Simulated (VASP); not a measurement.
# Mn3Al (Fm-3m) in VASP: notebook

Mn3Al is run at these levels: PBEsol, LDA; tasks: single point.

All numbers are computed with VASP 6.6.1; they aren't measurements. Logs are shortened: lines on timing, memory, paths and dates and some standing lists are left out, and cuts for length are marked.

**1. The cell of the first run**

Symmetry: Fm-3m, No. 225, cubic system. Conventional cell: a = 5.716 Å, b = 5.716 Å, c = 5.716 Å, α = 90.00°, β = 90.00°, γ = 90.00°. Mn (site symmetry m-3m) has 8 Mn at 2.48 Å and 6 Al at 2.86 Å within 3.3 Å. Mn (site symmetry -43m) has 10 Mn at 2.48 to 2.86 Å and 4 Al at 2.48 Å within 3.3 Å. Al (site symmetry m-3m) has 14 Mn at 2.48 to 2.86 Å within 3.3 Å.

**2. Single point, PBEsol, collinear spin, ferromagnetic start**

Contents of INCAR:

```
SYSTEM = Mn3Al
ALGO = Fast ; EDIFF = 1E-7
ENCUT = 520 ; GGA = PS
ISIF = 2 ; ISMEAR = -1
ISPIN = 2 ; LASPH = .True.
LCHARG = .False. ; LMAXMIX = 4
LORBIT = 11 ; LREAL = .False.
LWAVE = .False. ; MAGMOM = 4 4 4 0
NBANDS = 33 ; NELM = 150
PREC = Accurate ; SIGMA = 0.05
```

Contents of KPOINTS:

```
k-points
0
Gamma
  8 8 8
  0 0 0
```

Contents of POSCAR:

```
Mn3Al
1.0
    0.0000000000      2.8580280000      2.8580280000
    2.8580280000      0.0000000000      2.8580280000
    2.8580280000      2.8580280000      0.0000000000
Mn Al
3 1
Direct
    0.0000000000      0.0000000000      0.0000000000
    0.2500000000      0.2500000000      0.2500000000
    0.7500000000      0.7500000000      0.7500000000
    0.5000000000      0.5000000000      0.5000000000
```

Potentials or basis: VASP PAW PBE potentials, release 64 (Mn_pv, Al).

On the command line:

```console
cat potpaw_PBE.64/Mn_pv/POTCAR potpaw_PBE.64/Al/POTCAR > POTCAR
mpirun -np 1 vasp_std > vasp.out
```

OUTCAR:

```text
SYSTEM = Mn3Al
   EDIFF = 1E-7
   ENCUT = 520
   GGA = PS
   ISIF = 2
   ISMEAR = -1
   ISPIN = 2
   LASPH = .True.
   LORBIT = 11
   LREAL = .False.
   NELM = 150
   PREC = Accurate

 ion  position               nearest neighbor table
   1  0.000  0.000  0.000-   3 2.48   3 2.48   2 2.48   2 2.48   3 2.48   2 2.48   3 2.48   2 2.48
                             4 2.86   4 2.86   4 2.86   4 2.86   4 2.86   4 2.86
   2  0.250  0.250  0.250-   1 2.48   1 2.48   4 2.48   4 2.48   4 2.48   4 2.48   1 2.48   1 2.48
                             3 2.86   3 2.86   3 2.86   3 2.86   3 2.86   3 2.86
   3  0.750  0.750  0.750-   4 2.48   4 2.48   1 2.48   1 2.48   4 2.48   1 2.48   4 2.48   1 2.48
                             2 2.86   2 2.86   2 2.86   2 2.86   2 2.86   2 2.86
   4  0.500  0.500  0.500-   2 2.48   2 2.48   3 2.48   3 2.48   3 2.48   3 2.48   2 2.48   2 2.48
                             1 2.86   1 2.86   1 2.86   1 2.86   1 2.86   1 2.86

  LATTYP: Found a face centered cubic cell.
 ALAT       =     5.7160560000

  Lattice vectors:

 A1 = (   0.0000000000,   2.8580280000,   2.8580280000)
 A2 = (   2.8580280000,   0.0000000000,   2.8580280000)
 A3 = (   2.8580280000,   2.8580280000,   0.0000000000)

Analysis of symmetry for initial positions (statically):
=====================================================================
 Subroutine PRICEL returns:
 Original cell was already a primitive cell.

 Routine SETGRP: Setting up the symmetry group for a
 face centered cubic supercell.

 Subroutine GETGRP returns: Found 48 space group operations
 (whereof 48 operations were pure point group operations)
 out of a pool of 48 trial point group operations.

The static configuration has the point symmetry O_h .

Analysis of symmetry for dynamics (positions and initial velocities):
=====================================================================
 Subroutine PRICEL returns:
 Original cell was already a primitive cell.

 Routine SETGRP: Setting up the symmetry group for a
 face centered cubic supercell.

 Subroutine GETGRP returns: Found 48 space group operations
 (whereof 48 operations were pure point group operations)
 out of a pool of 48 trial point group operations.

The dynamic configuration has the point symmetry O_h .

Analysis of structural, dynamic, and magnetic symmetry:
=====================================================================
 Subroutine PRICEL returns:
 Original cell was already a primitive cell.

 Routine SETGRP: Setting up the symmetry group for a
 face centered cubic supercell.

 Subroutine GETGRP returns: Found 48 space group operations
 (whereof 48 operations were pure point group operations)
 out of a pool of 48 trial point group operations.

The overall configuration has the point symmetry O_h .

 Subroutine INISYM returns: Found 48 space group operations
 (whereof 48 operations are pure point group operations),
 and found     1 'primitive' translations

----------------------------------------------------------------------------------------

                                     Primitive cell

  volume of cell :      46.6906

  direct lattice vectors                    reciprocal lattice vectors
     0.000000000  2.858028000  2.858028000    -0.174945802  0.174945802  0.174945802
     2.858028000  0.000000000  2.858028000     0.174945802 -0.174945802  0.174945802
     2.858028000  2.858028000  0.000000000     0.174945802  0.174945802 -0.174945802

  length of vectors
     4.041861959  4.041861959  4.041861959     0.303015017  0.303015017  0.303015017

  position of ions in fractional coordinates (direct lattice)
     0.000000000  0.000000000  0.000000000
     0.250000000  0.250000000  0.250000000
     0.750000000  0.750000000  0.750000000
     0.500000000  0.500000000  0.500000000

  ion indices of the primitive-cell ions
   primitive index   ion index
                 1           1
                 2           2
                 3           3
                 4           4

----------------------------------------------------------------------------------------

 KPOINTS: k-points

Automatic generation of k-mesh.
 Grid dimensions read from file:
 generate k-points for:    8    8    8

 Generating k-lattice:

  Cartesian coordinates                     Fractional coordinates (reciprocal lattice)
    -0.021868225  0.021868225  0.021868225     0.125000000  0.000000000  0.000000000
     0.021868225 -0.021868225  0.021868225     0.000000000  0.125000000  0.000000000
     0.021868225  0.021868225 -0.021868225     0.000000000  0.000000000  0.125000000

  Length of vectors
     0.037876877  0.037876877  0.037876877

  Shift w.r.t. Gamma in fractional coordinates (k-lattice)
     0.000000000  0.000000000  0.000000000

 Subroutine IBZKPT returns following result:
 ===========================================

 Found     29 irreducible k-points:

 Following reciprocal coordinates:
            Coordinates               Weight
  0.000000  0.000000  0.000000      1.000000
  0.125000  0.000000  0.000000      8.000000
  0.250000  0.000000  0.000000      8.000000
  0.375000  0.000000  0.000000      8.000000
  0.500000  0.000000  0.000000      4.000000
  0.125000  0.125000  0.000000      6.000000
[... 16 lines left out ...]
  0.500000  0.250000  0.125000     48.000000
 -0.375000  0.250000  0.125000     24.000000
 [... further k-points ...]
   k-points           NKPTS =     29   k-points in BZ     NKDIM =     29   number of bands    NBANDS=     33
   number of dos      NEDOS =    301   number of ions     NIONS =      4
   total plane-waves  NPLWV =  27000
   dimension x,y,z NGX =    30 NGY =   30 NGZ =   30
   dimension x,y,z NGXF=    60 NGYF=   60 NGZF=   60
   ions per type =               3   1
   NGX,Y,Z   is equivalent  to a cutoff of  12.34, 12.34, 12.34 a.u.
   NGXF,Y,Z  is equivalent  to a cutoff of  24.68, 24.68, 24.68 a.u.
 SYSTEM =  Mn3Al
   PREC   = accura    normal or accurate (medium, high low for compatibility)
   ISTART =      0    job   : 0-new  1-cont  2-samecut
   ICHARG =      2    charge: 1-file 2-atom 10-const
   ISPIN  =      2    spin polarized calculation?
   LNONCOLLINEAR =      F non collinear calculations
   LSORBIT =      F    spin-orbit coupling
   LASPH  =      T    aspherical Exc in radial PAW
   ENCUT  =  520.0 eV  38.22 Ry    6.18 a.u.   7.52  7.52  7.52*2*pi/ulx,y,z
   NELM   =    150;   NELMIN=  2; NELMDL= -5     # of ELM steps
   EDIFF  = 0.1E-06   stopping-criterion for ELM
   LREAL  =      F    real-space projection
   EDIFFG = 0.1E-05   stopping-criterion for IOM
   NSW    =      0    number of steps for IOM
   IBRION =     -1    ionic relax: 0-MD 1-quasi-New 2-CG
   NFREE  =      0    steps in history (QN), initial steepest desc. (CG)
   ISIF   =      2    stress and relaxation
   ISYM   =      2    0-nonsym 1-usesym 2-fastsym
   POTIM  = 0.5000    time-step for ionic-motion
   TEBEG  =    0.0;   TEEND  =   0.0 temperature during run
   PSTRESS=    0.0 pullay stress
   NELECT =      42.0000    total number of electrons
   NUPDOWN=      -1.0000    fix difference up-down
   EMIN   =  10.00;   EMAX   =-10.00  energy-range for DOS
   EFERMI =   0.00;   METHOD = LEGACY
   ISMEAR =    -1;   SIGMA  =   0.05  broadening in eV -4-tet -1-fermi 0-gaus
   EFERMI_NEDOS =   21; number of points for ismear=-14 and -15
   IALGO  =     68    algorithm
   IMIX   =      4    mixing-type and parameters
     AMIX     =   0.40;   BMIX     =  1.00
     AMIX_MAG =   1.60;   BMIX_MAG =  1.00
  volume/ion in A,a.u.               =      11.67        78.77
  Fermi-wavevector in a.u.,A,eV,Ry     =   1.580331  2.986393 33.979826  2.497447
  Thomas-Fermi vector in A             =   2.680575
   LORBIT       =     11    0 simple, 1 ext, 2 COOP (PROOUT), +10 PAW based schemes
   GGA     = PS    functional components
   LHFCALC =     F    Hartree Fock is set to
   AEXX    =    0.0000 exact exchange contribution
   IVDW    =     0    specifies the selected vdW correction
   LEPSILON=     F    determine dielectric tensor
   LRPA    =     F    only Hartree local field effects (RPA)
 spin polarized calculation
 RMM-DIIS sequential band-by-band and
  energy-cutoff  :      520.00
  volume of cell :       46.69
 maximum number of plane-waves:      1283
   NGX = 15   NGY = 15   NGZ = 15

 number of electron      42.0000000 magnetization      12.0000000

 number of electron      42.0000040 magnetization       2.5070478

 Free energy of the ion-electron system (eV)
  ---------------------------------------------------
  ext. energy  EPLUGINS =         0.00000000
  ---------------------------------------------------
  free energy    TOTEN  =       -33.44007303 eV

  energy without entropy =      -33.38891627  energy(sigma->0) =      -33.41449465

 E-fermi :   9.6851     XC(G=0): -13.1443

 val. band max:        9.6814702643   @ k =  -0.1250   0.1250   0.0000
 cond. band min:       9.6896693289   @ k =   0.5000   0.2500   0.0000
 fundamental gap:      0.0081990646
 Fermi energy:         9.6850651585

 spin component 1

 k-point     1 :       0.0000    0.0000    0.0000
  band No.  band energies     occupation
      1     -38.7425      1.00000
      2     -38.7425      1.00000
      3     -38.7425      1.00000
      4     -38.3679      1.00000
      5     -38.3679      1.00000
      6     -38.3679      1.00000
[... 25 lines left out ...]
     32      16.9382      0.00000
     33      19.2762      0.00000

 k-point     2 :       0.1250    0.0000    0.0000
  band No.  band energies     occupation
      1     -38.7463      1.00000
      2     -38.7463      1.00000
      3     -38.7444      1.00000
      4     -38.3624      1.00000
      5     -38.3624      1.00000
      6     -38.3549      1.00000
[... 25 lines left out ...]
     32      17.8462      0.00000
     33      19.0586      0.00000
[... 754 lines left out ...]
     32      19.3419      0.00000
     33      21.0615      0.00000

 k-point    24 :      -0.3750    0.2500    0.1250
  band No.  band energies     occupation
      1     -38.7815      1.00000
      2     -38.7581      1.00000
      3     -38.7478      1.00000
      4     -38.3581      1.00000
      5     -38.3111      1.00000
      6     -38.3064      1.00000
[... 25 lines left out ...]
     32      20.2196      0.00000
     33      20.7455      0.00000

 [... further k-points ...]

 spin component 2

 k-point     1 :       0.0000    0.0000    0.0000
  band No.  band energies     occupation
      1     -37.8402      1.00000
      2     -37.8402      1.00000
      3     -37.8402      1.00000
      4     -37.4763      1.00000
      5     -37.4763      1.00000
      6     -37.4763      1.00000
[... 25 lines left out ...]
     32      17.0403      0.00000
     33      19.6072      0.00000

 k-point     2 :       0.1250    0.0000    0.0000
  band No.  band energies     occupation
      1     -37.8444      1.00000
      2     -37.8444      1.00000
      3     -37.8425      1.00000
      4     -37.4704      1.00000
      5     -37.4704      1.00000
      6     -37.4623      1.00000
[... 25 lines left out ...]
     32      17.9810      0.00000
     33      19.4228      0.00000
[... 754 lines left out ...]
     32      19.5823      0.00000
     33      21.2938      0.00000

 k-point    24 :      -0.3750    0.2500    0.1250
  band No.  band energies     occupation
      1     -37.8827      1.00000
      2     -37.8574      1.00000
      3     -37.8465      1.00000
      4     -37.4660      1.00000
      5     -37.4164      1.00000
      6     -37.4105      1.00000
[... 25 lines left out ...]
     32      20.4971      0.00000
     33      20.9824      0.00000

 [... further k-points ...]

------------------------ aborting loop because EDIFF is reached ----------------------------------------

  FORCE on cell =-STRESS in cart. coord.  units (eV):
  Direction    XX          YY          ZZ          XY          YZ          ZX
  --------------------------------------------------------------------------------------
  -------------------------------------------------------------------------------------
  Total       -2.6825063     -2.6825063     -2.6825063     -0.0000000      0.0000000     -0.0000000
  in kB      -92.0495991    -92.0495991    -92.0495991     -0.0000000      0.0000000     -0.0000000
  external PRESSURE =     -92.0495991 kB  Pullay stress =       0.0000000 kB

 VOLUME and BASIS-vectors are now :
 -----------------------------------------------------------------------------
  energy-cutoff  :      520.00
  volume of cell :       46.69
      direct lattice vectors                 reciprocal lattice vectors
     0.000000000  2.858028000  2.858028000    -0.174945802  0.174945802  0.174945802
     2.858028000  0.000000000  2.858028000     0.174945802 -0.174945802  0.174945802
     2.858028000  2.858028000  0.000000000     0.174945802  0.174945802 -0.174945802

 POSITION                                       TOTAL-FORCE (eV/Angst)
 -----------------------------------------------------------------------------------
      0.00000      0.00000      0.00000        -0.000000     -0.000000     -0.000000
      1.42901      1.42901      1.42901         0.000000      0.000000      0.000000
      4.28704      4.28704      4.28704        -0.000000     -0.000000     -0.000000
      2.85803      2.85803      2.85803        -0.000000     -0.000000     -0.000000
 -----------------------------------------------------------------------------------
    total drift:                                0.000000     -0.000000      0.000000

  FREE ENERGIE OF THE ION-ELECTRON SYSTEM (eV)
  ---------------------------------------------------
  free  energy   TOTEN  =       -33.4400730328 eV

  energy  without entropy=      -33.3889162695  energy(sigma->0) =      -33.41449465

 total charge

# of ion       s       p       d       tot
------------------------------------------
    1        0.397   6.376   5.071  11.844
    2        0.362   6.359   5.183  11.904
    3        0.362   6.359   5.183  11.904
    4        0.418   0.454   0.000   0.872
--------------------------------------------------
tot          1.539  19.548  15.436  36.524

 magnetization (x)

# of ion       s       p       d       tot
------------------------------------------
    1       -0.005  -0.003   0.819   0.811
    2        0.002  -0.002   0.845   0.845
    3        0.002  -0.002   0.845   0.845
    4       -0.002  -0.016   0.000  -0.018
--------------------------------------------------
tot         -0.003  -0.023   2.509   2.483
```

Wall time 3.7 min (1 thread of AMD EPYC 7R43 (Zen 3), shared host); peak memory 0.18 GiB.

Results:

```
Free energy                                           : -33.4401 eV
Pressure                                              : -9.2 GPa
Net moment                                            : 2.51 μB per cell
Site moments                                          : Mn +0.81, +0.84; Al -0.02 μB
Valence electrons inside the program's atomic spheres : Mn 11.84, 11.90; Al 0.87
```

Caveat: the PAW data sets were made with another functional, which shifts forces and pressure a little; the moment fell far below its start of 4 μB, so a state of higher moment may lie lower in energy.

**3. Single point, LDA, collinear spin, ferromagnetic start**

Contents of INCAR:

```
SYSTEM = Mn3Al
ALGO     = Normal         ! electronic algorithm
EDIFF    = 1E-6           ! SCF threshold, eV
ENCUT    = 520            ! plane-wave cutoff, eV
ISIF     = 2              ! what is computed and relaxed
ISMEAR   = -1             ! smearing method
ISPIN    = 2              ! spin polarisation
LASPH    = .TRUE.         ! aspherical terms in the spheres
LCHARG   = .FALSE.        ! write CHGCAR
LMAXMIX  = 4              ! l up to which the mixer works
LORBIT   = 11             ! projections on sites
LREAL    = .FALSE.        ! projectors in reciprocal space
LWAVE    = .FALSE.        ! write WAVECAR
MAGMOM   = 4 4 4 0        ! initial moments
NBANDS   = 33             ! bands
NELM     = 150            ! most SCF steps
PREC     = Accurate       ! precision mode
SIGMA    = 0.05           ! smearing width, eV
```

Contents of KPOINTS:

```
k-points
0
G
  8 8 8
  0 0 0
```

POSCAR is that of step 2.

Potentials or basis: VASP PAW LDA potentials, release 64 (Mn_pv, Al).

On the command line:

```console
cat potpaw_LDA.64/Mn_pv/POTCAR potpaw_LDA.64/Al/POTCAR > POTCAR
mpirun -np 1 vasp_std > vasp.out
```

Wall time 2.6 min (1 thread of AMD EPYC 7R43 (Zen 3), shared host); peak memory 0.17 GiB.

It converged, with:

| Property | Result |
| --- | --- |
| Free energy | -34.6611 eV |
| Pressure | -18.0 GPa |
| Net moment | 0.91 μB per cell |
| Site moments | Mn -0.10, +0.50; Al -0.00 μB |
| Valence electrons inside the program's atomic spheres | Mn 11.84, 11.92; Al 0.88 |

Levels at points of the mesh, in eV from the Fermi level:
Spin up:
```tsv
k point	band 18	band 19	band 20	band 21	band 22	band 23	band 24	band 25
(0.00, 0.00, 0.00)	-2.01	0.22	0.22	0.22	0.36	0.36	0.80	0.80
(0.50, 0.00, 0.00)	-1.75	-0.95	-0.95	-0.85	0.31	0.31	0.57	0.57
(0.50, 0.50, 0.00)	-1.41	-1.16	-0.42	-0.42	0.09	0.29	0.34	0.75
```
Spin down:
```
           k point  band 17  band 18  band 19  band 20  band 21  band 22  band 23  band 24  band 25  band 26
(0.00, 0.00, 0.00)    -2.04    -2.04     0.49     0.49     0.65     0.65     0.65     1.17     1.17     6.52
(0.50, 0.00, 0.00)    -1.47    -1.47    -0.56    -0.56    -0.48     0.47     0.47     0.76     0.76     1.20
(0.50, 0.50, 0.00)    -1.18    -1.18    -1.18    -0.17    -0.17     0.37     0.42     0.58     1.00     1.00
```

Caveat: the moment fell far below its start of 4 μB, so a state of higher moment may lie lower in energy.
